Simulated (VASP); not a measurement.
# MnB4 with rev-vdW-DF2 + U: from relaxation to properties

Wanted: the relaxed cell of MnB4 and its properties. The steps: full relaxation (rev-vdW-DF2 + U), density, ELF and potential (rev-vdW-DF2 + U), band structure (rev-vdW-DF2 + U), total and projected DOS (rev-vdW-DF2 + U), volume scan with rev-vdW-DF2 + U, fit for rev-vdW-DF2 + U and ionic relaxation at fixed cell (rev-vdW-DF2 + U), changed input. The start is a computed cell from the Materials Project.

Program: VASP 6.6.1. Level of theory: rev-vdW-DF2, DFT+U (Mn d 3 eV), spin-polarised from a ferromagnetic start; plane waves and PAW (Mn_pv, B). Results are calculated unless marked as measured.

## 1. The structure

Before any relaxation, the start is as follows. Symmetry: P2_1/c, No. 14, monoclinic system. The conventional cell has a = 5.422 Å, b = 5.327 Å, c = 5.455 Å, α = 90.00°, β = 114.82°, γ = 90.00°. Mn has 12 B at 1.99 to 2.30 Å nearest. Nearest to B lie 4 B at 1.68 to 1.85 Å and 3 Mn at 2.02 to 2.22 Å. B has 4 B at 1.72 to 1.88 Å and 3 Mn at 1.99 to 2.08 Å nearest. B has 5 B at 1.72 to 2.05 Å and 3 Mn at 2.10 to 2.18 Å nearest. Nearest to B lie 5 B at 1.68 to 2.05 Å and 3 Mn at 2.13 to 2.30 Å. Farther neighbours are not listed.

## 2. Full relaxation (rev-vdW-DF2 + U)

Properties are meant for the cell that this level of theory prefers, so cell and atoms are relaxed first (ISIF = 3) until forces and stress are small; EDIFFG sets the threshold. rev-vdW-DF2 revises the exchange of vdW-DF2 for solids. LUSE_VDW switches on a nonlocal correlation term for dispersion. A Hubbard U penalises fractional filling of the localised shell, which semilocal functionals favour.

File INCAR:

```
SYSTEM = MnB4
PREC = Accurate
ENCUT = 420
EDIFF = 1E-06
NELM = 100
ISMEAR = 0
SIGMA = 0.05
LREAL = .FALSE.
ALGO = Normal
GGA = MK
AGGAC = 0
LUSE_VDW = .TRUE.
PARAM1 = 0.1234
PARAM2 = 0.711357
ZAB_VDW = -1.8867
LASPH = .TRUE.
NBANDS = 90
ISPIN = 2
MAGMOM = 4 4 4 4 0 0 0 0 0 0 0 0 0 0 0 0 0 0 0 0
LDAU = .TRUE.
LDAUTYPE = 2
LDAUL = 2 -1
LDAUU = 3 0
LDAUJ = 0 0
LDAUPRINT = 1
LMAXMIX = 4
LORBIT = 11
LWAVE = .FALSE.
LCHARG = .FALSE.
KPAR = 8
IBRION = 2
NSW = 60
ISIF = 3
EDIFFG = -0.01
```

File POSCAR:

```
MnB4
1.0
    5.4217199070      0.0000000000      0.0000000000
    0.0000000000      5.3265637000      0.0000000000
   -2.2895714223      0.0000000000      4.9512952691
Mn B
4 16
Direct
    0.2713321100      0.0005863200      0.2776960400
    0.7286678900      0.5005863200      0.2223039600
    0.7286678900      0.9994136800      0.7223039600
    0.2713321100      0.4994136800      0.7776960400
    0.8706047000      0.8186353000      0.1255055300
    0.1293953000      0.3186353000      0.3744944700
    0.1293953000      0.1813647000      0.8744944700
    0.8706047000      0.6813647000      0.6255055300
    0.3647823400      0.8129221200      0.6380066100
    0.6352176600      0.3129221200      0.8619933900
    0.6352176600      0.1870778800      0.3619933900
    0.3647823400      0.6870778800      0.1380066100
    0.6706824200      0.8701090200      0.3243663100
    0.3293175800      0.3701090200      0.1756336900
    0.3293175800      0.1298909800      0.6756336900
    0.6706824200      0.6298909800      0.8243663100
    0.1632731600      0.8707087400      0.8417866400
    0.8367268400      0.3707087400      0.6582133600
    0.8367268400      0.1292912600      0.1582133600
    0.1632731600      0.6292912600      0.3417866400
```

File KPOINTS:

```
Automatic mesh
0
Gamma
5 4 5
0 0 0
```

The projector-augmented-wave data sets are Mn_pv and B (PBE family, release 64).

Run with:

```sh
$ mpirun -np 8 vasp_std
```

Log:

```text
[banner, memory and clock lines left out]
running    8 mpi-ranks, on    1 nodes
 distrk:  each k-point on    1 cores,    8 groups
 distr:  one band on    1 cores,    1 groups

 POSCAR found type information on POSCAR MnB
 POSCAR found :  2 types and      20 ions
|                                                                             |
|           W    W    AA    RRRRR   N    N  II  N    N   GGGG   !!!           |
|           W    W   A  A   R    R  NN   N  II  NN   N  G    G  !!!           |
|           W    W  A    A  R    R  N N  N  II  N N  N  G       !!!           |
|           W WW W  AAAAAA  RRRRR   N  N N  II  N  N N  G  GGG   !            |
|           WW  WW  A    A  R   R   N   NN  II  N   NN  G    G                |
|           W    W  A    A  R    R  N    N  II  N    N   GGGG   !!!           |
|                                                                             |
|     For optimal performance we recommend to set                             |
|       NCORE = 2 up to number-of-cores-per-socket                            |
|     NCORE specifies how many cores store one orbital (NPAR=cpu/NCORE).      |
|     This setting can greatly improve the performance of VASP for DFT.       |
|     The default, NCORE=1 might be grossly inefficient on modern             |
|     multi-core architectures or massively parallel machines. Do your        |
|     Unfortunately you need to use the default for GW and RPA                |
|     calculations (for HF NCORE is supported but not extensively tested      |
|     yet).                                                                   |
|                                                                             |

|                                                                             |
|               ----> ADVICE to this user running VASP <----                  |
|                                                                             |
|     You have switched on vdW-DFT.                                           |
|     This routine was written and supplied by Jiri Klimes. We recommend      |
|     that you carefully read and cite the following publications:            |
|       J. Klimes, D.R. Bowler, A. Michelides                                 |
|          J. Phys.: Cond Matt. 22 022201 (2010)                              |
|       J. Klimes, D.R. Bowler, A. Michelides                                 |
|          Phys. Rev. B. 83, 195131 (2011)                                    |
|     and references therein.                                                 |
|                                                                             |

|                                                                             |
|               ----> ADVICE to this user running VASP <----                  |
|                                                                             |
|     You have a (more or less) 'large supercell' and for larger cells it     |
|     might be more efficient to use real-space projection operators.         |
|     Therefore, try LREAL= Auto in the INCAR file.                           |
|     Mind: For very accurate calculation, you might also keep the            |
|     reciprocal projection scheme (i.e. LREAL=.FALSE.).                      |
|                                                                             |

|                                                                             |
|               ----> ADVICE to this user running VASP <----                  |
|                                                                             |
|     You enforced a specific xc type in the INCAR file but a different       |
|     [... a line on the potential file left out ...]
|     I HOPE YOU KNOW WHAT YOU ARE DOING!                                     |
|                                                                             |

 LDA part: xc-table for (Slater+PW92), standard interpolation
 POSCAR, INCAR and KPOINTS ok, starting setup
 FFT: planning ... GRIDC
 FFT: planning ... GRID_SOFT
 FFT: planning ... GRID
 WAVECAR not read
 entering main loop
       N       E                     dE             d eps       ncg     rms          rms(c)
DAV:   1     0.945111817761E+03    0.94511E+03   -0.41126E+04 14336   0.108E+03
DAV:   2    -0.444122162319E+02   -0.98952E+03   -0.90516E+03 14040   0.341E+02
DAV:   3    -0.132280037164E+03   -0.87868E+02   -0.83009E+02 15560   0.111E+02
DAV:   4    -0.134504894756E+03   -0.22249E+01   -0.21957E+01 16872   0.169E+01
DAV:   5    -0.134526265967E+03   -0.21371E-01   -0.21336E-01 16552   0.166E+00    0.670E+01
DAV:   6    -0.163104564034E+03   -0.28578E+02   -0.15608E+02 15634   0.975E+01    0.755E+01
DAV:   7    -0.114813425660E+03    0.48291E+02   -0.12812E+02 16152   0.973E+01    0.149E+01
DAV:   8    -0.115097656273E+03   -0.28423E+00   -0.98939E+00 17070   0.113E+01    0.752E+00
DAV:   9    -0.115199070586E+03   -0.10141E+00   -0.56265E-01 15864   0.322E+00    0.405E+00
DAV:  10    -0.115268044601E+03   -0.68974E-01   -0.27784E-01 16708   0.264E+00    0.174E+00
DAV:  11    -0.115284604249E+03   -0.16560E-01   -0.60645E-02 16034   0.108E+00    0.672E-01
DAV:  12    -0.115297082872E+03   -0.12479E-01   -0.22734E-02 18412   0.450E-01    0.619E-01
DAV:  13    -0.115305776170E+03   -0.86933E-02   -0.61336E-02 19522   0.733E-01    0.290E-01
DAV:  14    -0.115307252334E+03   -0.14762E-02   -0.48219E-03 15704   0.313E-01    0.108E-01
DAV:  15    -0.115307448277E+03   -0.19594E-03   -0.26002E-04 15922   0.696E-02    0.600E-02
DAV:  16    -0.115307544223E+03   -0.95945E-04   -0.91139E-05 18148   0.424E-02    0.353E-02
DAV:  17    -0.115307569680E+03   -0.25457E-04   -0.52917E-05 16006   0.263E-02    0.167E-02
DAV:  18    -0.115307573524E+03   -0.38447E-05   -0.10364E-05 12910   0.108E-02    0.782E-03
DAV:  19    -0.115307574702E+03   -0.11779E-05   -0.19254E-06  7984   0.557E-03    0.344E-03
DAV:  20    -0.115307574884E+03   -0.18207E-06   -0.53727E-07  7780   0.295E-03
   1 F= -.11530757E+03 E0= -.11530707E+03  d E =-.115308E+03  mag=     0.0002
 curvature:   0.00 expect dE= 0.000E+00 dE for cont linesearch  0.000E+00
 trial: gam= 0.00000 g(F)=  0.126E-01 g(S)=  0.214E-01 ort = 0.000E+00 (trialstep = 0.100E+01)
 search vector abs. value=  0.340E-01
 bond charge predicted
       N       E                     dE             d eps       ncg     rms          rms(c)
DAV:   1    -0.115419549731E+03   -0.11198E+00   -0.25704E+00 18898   0.180E+01    0.421E+00
DAV:   2    -0.115758305752E+03   -0.33876E+00   -0.17204E+00 16412   0.102E+01    0.655E+00
DAV:   3    -0.115323038572E+03    0.43527E+00   -0.65199E-01 15708   0.690E+00    0.946E-01
DAV:   4    -0.115318651071E+03    0.43875E-02   -0.27852E-02 15814   0.725E-01    0.434E-01
DAV:   5    -0.115317036161E+03    0.16149E-02   -0.32047E-03 17776   0.340E-01    0.957E-02
DAV:   6    -0.115317075688E+03   -0.39528E-04   -0.65699E-04 15634   0.146E-01    0.461E-02
DAV:   7    -0.115317100054E+03   -0.24366E-04   -0.62651E-05 16584   0.481E-02    0.189E-02
DAV:   8    -0.115317101311E+03   -0.12563E-05   -0.10549E-05 16502   0.237E-02    0.740E-03
DAV:   9    -0.115317101706E+03   -0.39527E-06   -0.22535E-06 10508   0.901E-03
   2 F= -.11531710E+03 E0= -.11531654E+03  d E =-.952682E-02  mag=     0.0000
[... from here on, the cycles between the ionic steps are left out ...]
   3 F= -.11531934E+03 E0= -.11531881E+03  d E =-.117692E-01  mag=    -0.0000
   4 F= -.11532494E+03 E0= -.11532438E+03  d E =-.559293E-02  mag=     0.0000
   5 F= -.11532544E+03 E0= -.11532487E+03  d E =-.609449E-02  mag=    -0.0000
   6 F= -.11532849E+03 E0= -.11532794E+03  d E =-.305529E-02  mag=     0.0000
   7 F= -.11532872E+03 E0= -.11532816E+03  d E =-.327677E-02  mag=     0.0000
   8 F= -.11533071E+03 E0= -.11533017E+03  d E =-.199457E-02  mag=    -0.0000
   9 F= -.11533076E+03 E0= -.11533023E+03  d E =-.204925E-02  mag=    -0.0000
  10 F= -.11533123E+03 E0= -.11533069E+03  d E =-.466426E-03  mag=     0.0000
  11 F= -.11533123E+03 E0= -.11533069E+03  d E =-.466634E-03  mag=    -0.0000
 curvature:  -0.85 expect dE=-0.103E-03 dE for cont linesearch -0.832E-06
 ZBRENT: accuracy reached
 trial: gam= 0.19896 g(F)=  0.757E-04 g(S)=  0.453E-04 ort =-0.345E-04 (trialstep = 0.114E+01)
 search vector abs. value=  0.155E-03
 bond charge predicted
       N       E                     dE             d eps       ncg     rms          rms(c)
DAV:   1    -0.115331431960E+03   -0.20115E-03   -0.11009E-02 17744   0.108E+00    0.197E-01
DAV:   2    -0.115332196105E+03   -0.76414E-03   -0.37474E-03 16532   0.473E-01    0.307E-01
DAV:   3    -0.115331272249E+03    0.92386E-03   -0.16922E-03 15848   0.339E-01    0.482E-02
DAV:   4    -0.115331259857E+03    0.12392E-04   -0.84421E-05 15964   0.416E-02    0.184E-02
DAV:   5    -0.115331256998E+03    0.28590E-05   -0.61130E-06 16852   0.147E-02    0.622E-03
DAV:   6    -0.115331257160E+03   -0.16160E-06   -0.16713E-06 11484   0.749E-03
  12 F= -.11533126E+03 E0= -.11533071E+03  d E =-.259857E-04  mag=     0.0000
 trial-energy change:   -0.000026  1 .order   -0.000042   -0.000130    0.000047
 step:   0.6938(harm=  0.8380)  dis= 0.00037  next Energy=  -115.331267 (dE=-0.361E-04)
 reached required accuracy - stopping structural energy minimisation
```

It took 19 min on 8 MPI ranks of Intel Xeon 6975P-C (Granite Rapids), shared host; peak memory 7.2 GiB.

The logs omit lines about the potential files and the build; timing stands in the text.

(Part 1 of 9 ends here.)

[Lines on the potential files, build, host, timing and source positions are cut from VASP's logs without a mark.]

[Logs are printed without paths, hosts, clocks, repeated set-up lines and the standing remarks that a program may print on its own settings, such as how far it seeks lower states.]

[Hosts, paths, dates, database ids (printed as entryN), source tags and the programs' standing remarks are cut or masked in the printed files.]

[A measured line is paired with the nearest computed mode of its activity, which favours agreement.]

[In band tables of VASP the shares of atoms and orbitals are scaled to a sum of 1 inside the atoms' spheres.]
